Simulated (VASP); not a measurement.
# InCl (Cmcm) in VASP: notebook, part 2 of 2

VASP 6.6.1. The steps go on from the part before.

**3. Single point, r2SCAN**

POSCAR

```
InCl
1.0
    2.1634359869     -6.1076366535      0.0000000000
    2.1634359869      6.1076366535      0.0000000000
    0.0000000000      0.0000000000      4.4336964700
In Cl
2 2
Direct
    0.3903012600      0.6096987400      0.7500000000
    0.6096987400      0.3903012600      0.2500000000
    0.8404269000      0.1595731000      0.2500000000
    0.1595731000      0.8404269000      0.7500000000
```

INCAR.step1

```
SYSTEM = InCl
PREC     = Accurate       ! precision mode
ENCUT    = 520            ! plane-wave cutoff, eV
ISMEAR   = 0              ! smearing method
SIGMA    = 0.1            ! smearing width, eV
LREAL    = .False.        ! projectors in reciprocal space
LASPH    = .True.         ! aspherical terms in the spheres
NELM     = 100            ! most SCF steps
NBANDS   = 28             ! bands
GGA      = PE             ! functional
ALGO     = Normal         ! electronic algorithm
EDIFF    = 1E-4           ! SCF threshold, eV
LWAVE    = .True.         ! write WAVECAR
LCHARG   = .False.        ! write CHGCAR
```

INCAR.step2

```
SYSTEM = InCl
PREC     = Accurate       ! precision mode
ENCUT    = 520            ! plane-wave cutoff, eV
EDIFF    = 1E-6           ! SCF threshold, eV
ISMEAR   = 0              ! smearing method
SIGMA    = 0.1            ! smearing width, eV
LREAL    = .False.        ! projectors in reciprocal space
LASPH    = .True.         ! aspherical terms in the spheres
NELM     = 100            ! most SCF steps
ALGO     = Normal         ! electronic algorithm
ISIF     = 2              ! what is computed and relaxed
LWAVE    = .False.        ! write WAVECAR
LCHARG   = .True.         ! write CHGCAR
METAGGA  = R2SCAN         ! meta-GGA
LMIXTAU  = .True.       
LELF     = .True.         ! ELF
LVHAR    = .True.       
NBANDS   = 28             ! bands
ISTART   = 1
```

KPOINTS

```
Automatic mesh
0
Gamma
  4 4 4
  0 0 0
```

Potentials or basis: VASP PAW PBE potentials, release 64 (In_d, Cl).

Command:

```bash
> cat potpaw_PBE.64/In_d/POTCAR potpaw_PBE.64/Cl/POTCAR > POTCAR
> cp INCAR.step1 INCAR
> mpirun -np 1 vasp_std > vasp.out
> cp INCAR.step2 INCAR
> mpirun -np 1 vasp_std > vasp.out
```

OUTCAR:

```text
SYSTEM = InCl
   PREC = Accurate
   ENCUT = 520
   EDIFF = 1E-6
   ISMEAR = 0
   LREAL = .False.
   LASPH = .True.
   NELM = 100
   ISIF = 2
   METAGGA = R2SCAN
   ISTART = 1

 ion  position               nearest neighbor table
   1  0.390  0.610  0.750-   4 2.82   3 3.16   3 3.16   3 3.16   3 3.16   2 3.48   2 3.48
   2  0.610  0.390  0.250-   3 2.82   4 3.16   4 3.16   4 3.16   4 3.16   1 3.48   1 3.48
   3  0.840  0.160  0.250-   2 2.82   1 3.16   1 3.16   1 3.16   1 3.16
   4  0.160  0.840  0.750-   1 2.82   2 3.16   2 3.16   2 3.16   2 3.16

  LATTYP: Found a base centered orthorhombic cell.
 ALAT       =     4.3268719738
 B/A-ratio  =     2.8231187289
 C/A-ratio  =     1.0246886196

  Lattice vectors:

 A1 = (   2.1634359869,  -6.1076366535,   0.0000000000)
 A2 = (   2.1634359869,   6.1076366535,   0.0000000000)
 A3 = (   0.0000000000,   0.0000000000,   4.4336964700)

Analysis of symmetry for initial positions (statically):
=====================================================================
 Subroutine PRICEL returns:
 Original cell was already a primitive cell.

 Routine SETGRP: Setting up the symmetry group for a
 base centered orthorhombic supercell.

 Subroutine GETGRP returns: Found  8 space group operations
 (whereof  4 operations were pure point group operations)
 out of a pool of  8 trial point group operations.

The static configuration has the point symmetry C_2h.
 The point group associated with its full space group is D_2h.

Analysis of symmetry for dynamics (positions and initial velocities):
=====================================================================
 Subroutine PRICEL returns:
 Original cell was already a primitive cell.

 Routine SETGRP: Setting up the symmetry group for a
 base centered orthorhombic supercell.

 Subroutine GETGRP returns: Found  8 space group operations
 (whereof  4 operations were pure point group operations)
[... 120 lines left out ...]
   IALGO  =     38    algorithm
   IMIX   =      4    mixing-type and parameters
     AMIX     =   0.40;   BMIX     =  1.00
     AMIX_MAG =   1.60;   BMIX_MAG =  1.00
  volume/ion in A,a.u.               =      29.29       197.67
  Fermi-wavevector in a.u.,A,eV,Ry     =   1.144170  2.162167 17.811716  1.309124
  Thomas-Fermi vector in A             =   2.280863
   LORBIT       =      0    0 simple, 1 ext, 2 COOP (PROOUT), +10 PAW based schemes
   METAGGA = R2SCAN    functional components
   LHFCALC =     F    Hartree Fock is set to
   AEXX    =    0.0000 exact exchange contribution
   IVDW    =     0    specifies the selected vdW correction
   LEPSILON=     F    determine dielectric tensor
   LRPA    =     F    only Hartree local field effects (RPA)
 non-spin polarized calculation
 Gauss-broadening in eV      SIGMA  =   0.10
  energy-cutoff  :      520.00
  volume of cell :      117.17
 maximum number of plane-waves:      3188
   NGX = 25   NGY = 25   NGZ = 17

 number of electron      39.9999996 magnetization

 Free energy of the ion-electron system (eV)
  ---------------------------------------------------
  ext. energy  EPLUGINS =         0.00000000
  ---------------------------------------------------
  free energy    TOTEN  =       -61.08469561 eV

  energy without entropy =      -61.08469561  energy(sigma->0) =      -61.08469561

 E-fermi :   4.0477     XC(G=0):  -9.1802

 val. band max:        3.5361891614   @ k =   0.2500   0.2500   0.0000
 cond. band min:       5.1080477539   @ k =   0.2500   0.2500   0.0000
 fundamental gap:      1.5718585925
 Fermi energy:         4.0476937792

 k-point     1 :       0.0000    0.0000    0.0000
  band No.  band energies     occupation
      1     -12.6592      2.00000
      2     -12.3915      2.00000
      3     -11.0703      2.00000
      4     -11.0628      2.00000
      5     -11.0312      2.00000
      6     -11.0134      2.00000
[... 640 lines left out ...]
     27      12.2868      0.00000
     28      12.2868      0.00000

------------------------ aborting loop because EDIFF is reached ----------------------------------------

  FORCE on cell =-STRESS in cart. coord.  units (eV):
  Direction    XX          YY          ZZ          XY          YZ          ZX
  --------------------------------------------------------------------------------------
  -------------------------------------------------------------------------------------
  Total       -0.0562701      0.1009680     -0.0244842      0.0000000     -0.0000000      0.0000000
  in kB       -0.7694412      1.3806419     -0.3347985      0.0000000     -0.0000000      0.0000000
  external PRESSURE =       0.0921341 kB  Pullay stress =       0.0000000 kB

 VOLUME and BASIS-vectors are now :
 -----------------------------------------------------------------------------
  energy-cutoff  :      520.00
  volume of cell :      117.17
      direct lattice vectors                 reciprocal lattice vectors
     2.163435987 -6.107636654  0.000000000     0.231113841 -0.081864726  0.000000000
     2.163435987  6.107636654  0.000000000     0.231113841  0.081864726  0.000000000
     0.000000000  0.000000000  4.433696470     0.000000000  0.000000000  0.225545435

 POSITION                                       TOTAL-FORCE (eV/Angst)
 -----------------------------------------------------------------------------------
      2.16344      1.34000      3.32527         0.000000      0.033036      0.000000
      2.16344     -1.34000      1.10842         0.000000     -0.033036      0.000000
      2.16344     -4.15841      1.10842         0.000000     -0.006630     -0.000000
      2.16344      4.15841      3.32527         0.000000      0.006630     -0.000000
 -----------------------------------------------------------------------------------
    total drift:                                0.000000     -0.000000      0.000000

  FREE ENERGIE OF THE ION-ELECTRON SYSTEM (eV)
  ---------------------------------------------------
  free  energy   TOTEN  =       -61.0846956120 eV

  energy  without entropy=      -61.0846956120  energy(sigma->0) =      -61.08469561
```

OUTCAR.step1:

```text
SYSTEM = InCl
   PREC = Accurate
   ENCUT = 520
   ISMEAR = 0
   LREAL = .False.
   LASPH = .True.
   NELM = 100
[... 876 lines left out ...]
      2.16344     -1.34000      1.10842         0.000000      0.015114      0.000000
      2.16344     -4.15841      1.10842         0.000000     -0.130257     -0.000000
      2.16344      4.15841      3.32527         0.000000      0.130257     -0.000000
 -----------------------------------------------------------------------------------
    total drift:                                0.000000     -0.000000      0.000000

  FREE ENERGIE OF THE ION-ELECTRON SYSTEM (eV)
  ---------------------------------------------------
  free  energy   TOTEN  =       -12.1010425053 eV

  energy  without entropy=      -12.1010425053  energy(sigma->0) =      -12.10104251
```

OSZICAR.step1:

```text
N       E                     dE             d eps       ncg     rms          rms(c)
DAV:   1     0.390442194903E+03    0.39044E+03   -0.18734E+04  1176   0.161E+03
DAV:   2     0.439578960524E+02   -0.34648E+03   -0.33419E+03  1200   0.403E+02
DAV:   3    -0.963727519213E+01   -0.53595E+02   -0.52554E+02  1504   0.160E+02
DAV:   4    -0.125160141779E+02   -0.28787E+01   -0.28670E+01  1360   0.382E+01
DAV:   5    -0.126332349696E+02   -0.11722E+00   -0.11720E+00  1640   0.794E+00    0.570E+00
DAV:   6    -0.121101055270E+02    0.52313E+00   -0.96806E-01  1796   0.644E+00    0.344E+00
DAV:   7    -0.120965822779E+02    0.13523E-01   -0.35442E-01  1468   0.310E+00    0.158E+00
DAV:   8    -0.120994506241E+02   -0.28683E-02   -0.32261E-02  1568   0.150E+00    0.607E-01
DAV:   9    -0.121006487416E+02   -0.11981E-02   -0.53694E-03  1528   0.625E-01    0.145E-01
DAV:  10    -0.121008901381E+02   -0.24140E-03   -0.10563E-03  1508   0.167E-01    0.160E-01
DAV:  11    -0.121010311656E+02   -0.14103E-03   -0.15696E-04  1056   0.991E-02    0.230E-02
DAV:  12    -0.121010425053E+02   -0.11340E-04   -0.51974E-05   760   0.562E-02
   1 F= -.12101043E+02 E0= -.12101043E+02  d E =-.201690E-10
```

Run time: 3.5 min. Hardware: 1 thread of Intel Xeon 6975P-C (Granite Rapids), shared host; peak memory 0.33 GiB.

Results:

```
Free energy            : -61.0847 eV
Pressure               : 0.0 GPa
Largest force          : 0.033 eV/Å
Band gap on the k mesh : 1.57 eV
```

Forces in eV/Å, atoms in the order of the input:
```
In   0.000  0.033  0.000
In   0.000 -0.033  0.000
Cl   0.000 -0.007  0.000
Cl   0.000  0.007  0.000
```

Levels at points of the mesh, in eV from the valence-band top:
```csv
k point,band 18,band 19,band 20,band 21,band 22,band 23
"(0.00, 0.00, 0.00)",-3.30,-3.23,-1.07,3.66,4.43,4.44
"(0.50, 0.00, 0.00)",-3.36,-1.89,-0.07,1.75,2.61,3.10
"(0.50, 0.50, 0.00)",-3.18,-1.84,-1.79,2.31,3.84,5.11
"(0.00, 0.00, 0.50)",-3.33,-1.33,-1.33,2.47,2.47,4.06
"(0.50, 0.00, 0.50)",-3.90,-2.15,-2.15,2.98,2.98,3.80
"(0.50, 0.50, 0.50)",-3.26,-1.21,-1.21,2.01,2.01,4.39
```

Caveat: the PAW data sets were made with another functional, which shifts forces and pressure a little; spin-orbit coupling is left out, which moves the levels of the heavy elements.

**4. Single point, r2SCAN**

POSCAR is that of step 3.

INCAR.step1

```
ALGO     = Normal         # electronic algorithm
EDIFF    = 1E-4           # SCF threshold, eV
ENCUT    = 520            # plane-wave cutoff, eV
GGA      = PE             # functional
ISMEAR   = 0              # smearing method
LASPH    = True           # aspherical terms in the spheres
LCHARG   = False          # write CHGCAR
LREAL    = False          # projectors in reciprocal space
LWAVE    = True           # write WAVECAR
NBANDS   = 28             # bands
NELM     = 100            # most SCF steps
PREC     = Accurate       # precision mode
SIGMA    = 0.02           # smearing width, eV
```

INCAR.step2

```
ALGO     = Normal         # electronic algorithm
EDIFF    = 1E-6           # SCF threshold, eV
ENCUT    = 520            # plane-wave cutoff, eV
ISIF     = 2              # what is computed and relaxed
ISMEAR   = 0              # smearing method
ISTART   = 1            
LASPH    = True           # aspherical terms in the spheres
LCHARG   = False          # write CHGCAR
LMIXTAU  = True         
LREAL    = False          # projectors in reciprocal space
LWAVE    = False          # write WAVECAR
METAGGA  = R2SCAN         # meta-GGA
NBANDS   = 28             # bands
NELM     = 100            # most SCF steps
PREC     = Accurate       # precision mode
SIGMA    = 0.02           # smearing width, eV
```

KPOINTS

```
k-points
0
Gamma
  4 4 4
```

Command:

```bash
> cat potpaw_PBE.64/In_d/POTCAR potpaw_PBE.64/Cl/POTCAR > POTCAR
> cp INCAR.step1 INCAR
> mpirun -np 1 vasp_std > vasp.out
> cp INCAR.step2 INCAR
> mpirun -np 1 vasp_std > vasp.out
```

Wall time 3.8 min (1 thread of Intel Xeon 6975P-C (Granite Rapids), shared host); peak memory 0.33 GiB.

It converged, with:

```
Free energy            : -61.0847 eV
Pressure               : 0.0 GPa
Largest force          : 0.033 eV/Å
Band gap on the k mesh : 1.57 eV
```

Forces on the atoms (eV/Å):
```
In   0.000  0.033  0.000
In   0.000 -0.033  0.000
Cl   0.000 -0.007  0.000
Cl   0.000  0.007  0.000
```

Stress tensor (GPa, compression positive):
```
-0.08  0.00  0.00
 0.00  0.14  0.00
 0.00  0.00 -0.03
```

Levels at points of the mesh, in eV from the valence-band top:
```tsv
k point	band 17	band 18	band 19	band 20	band 21	band 22	band 23	band 24
(0.00, 0.00, 0.00)	-3.86	-3.30	-3.23	-1.07	3.66	4.43	4.44	5.14
(0.50, 0.00, 0.00)	-3.42	-3.36	-1.89	-0.07	1.75	2.61	3.10	3.79
(0.50, 0.50, 0.00)	-3.37	-3.18	-1.84	-1.79	2.31	3.84	5.11	5.13
(0.00, 0.00, 0.50)	-3.33	-3.33	-1.33	-1.33	2.47	2.47	4.06	4.06
(0.50, 0.00, 0.50)	-3.90	-3.90	-2.15	-2.15	2.98	2.98	3.80	3.80
(0.50, 0.50, 0.50)	-3.26	-3.26	-1.21	-1.21	2.01	2.01	4.39	4.39
```

Caveat: the PAW data sets were made with another functional, which shifts forces and pressure a little; spin-orbit coupling is left out, which moves the levels of the heavy elements. A k mesh can miss the band edges.

**5. Single point, r2SCAN**

POSCAR is that of step 4.

INCAR.step1

```
PREC = Accurate
ENCUT = 520
ISMEAR = 0
SIGMA = 0.02
LREAL = F
LASPH = T
NELM = 100
NBANDS = 28
GGA = PE
ALGO = Normal
EDIFF = 1E-4
LWAVE = T
LCHARG = F
```

INCAR.step2

```
PREC = Accurate
ENCUT = 520
EDIFF = 1E-6
ISMEAR = 0
SIGMA = 0.02
LREAL = F
LASPH = T
NELM = 100
ALGO = Normal
ISIF = 2
LWAVE = F
LCHARG = F
METAGGA = R2SCAN
LMIXTAU = T
NBANDS = 28
ISTART = 1
```

KPOINTS

```
Automatic mesh
0
Gamma
  2 2 2
```

Command:

```bash
> cat potpaw_PBE.64/In_d/POTCAR potpaw_PBE.64/Cl/POTCAR > POTCAR
> cp INCAR.step1 INCAR
> mpirun -np 1 vasp_std > vasp.out
> cp INCAR.step2 INCAR
> mpirun -np 1 vasp_std > vasp.out
```

Wall time 75 s (1 thread of Intel Xeon 6975P-C (Granite Rapids), shared host); peak memory 0.3 GiB.

The run converged. Its results:

* Free energy: -61.0234 eV
* Pressure: 0.1 GPa
* Largest force: 0.178 eV/Å
* Band gap on the k mesh: 1.81 eV

Forces on the atoms (eV/Å):
```
In   0.000 -0.093  0.000
In   0.000  0.093  0.000
Cl   0.000  0.178  0.000
Cl   0.000 -0.178  0.000
```

Stress tensor (GPa, compression positive):
```
 0.87  0.00  0.00
 0.00 -0.27  0.00
 0.00  0.00 -0.17
```

Levels at points of the mesh, in eV from the valence-band top:
| k point | band 18 | band 19 | band 20 | band 21 | band 22 | band 23 |
| --- | --- | --- | --- | --- | --- | --- |
| (0.00, 0.00, 0.00) | -3.21 | -3.16 | -1.00 | 3.73 | 4.49 | 4.50 |
| (0.50, 0.00, 0.00) | -3.29 | -1.81 | 0.00 | 1.81 | 2.67 | 3.17 |
| (0.50, 0.50, 0.00) | -3.09 | -1.76 | -1.72 | 2.36 | 3.90 | 5.18 |
| (0.00, 0.00, 0.50) | -3.24 | -1.26 | -1.26 | 2.54 | 2.54 | 4.12 |
| (0.50, 0.00, 0.50) | -3.82 | -2.08 | -2.08 | 3.05 | 3.05 | 3.86 |
| (0.50, 0.50, 0.50) | -3.18 | -1.14 | -1.14 | 2.07 | 2.07 | 4.45 |

Caveat: the k points lie up to 0.77 Å⁻¹ apart; the PAW data sets were made with another functional, which shifts forces and pressure a little; spin-orbit coupling is left out, which moves the levels of the heavy elements. A k mesh can miss the band edges.

**6. Summary**

| k mesh | smearing | gap on the mesh (eV) | pressure (GPa) | largest force (eV/Å) |
| --- | --- | --- | --- | --- |
| 8 × 8 × 6 | gaussian 0.02 eV | 1.34 | 0.0 | 0.03 |
| 4 × 4 × 4 | gaussian 0.1 eV | 1.57 | 0.0 | 0.03 |
| 4 × 4 × 4 | gaussian 0.02 eV | 1.57 | 0.0 | 0.03 |
| 2 × 2 × 2 | gaussian 0.02 eV | 1.81 | 0.1 | 0.18 |

Alike in all rows: task single point; level r2SCAN; potentials or basis VASP PAW PBE potentials, release 64 (In_d, Cl); no spin polarisation; cell as given; cutoff (eV) 520.

Caveats: some runs use coarse meshes; the PAW data sets were made with another functional, which shifts forces and pressure a little; spin-orbit coupling is left out, which moves the levels of the heavy elements.

Total energies depend on the potentials used, so only differences within one code and one set of settings carry meaning.
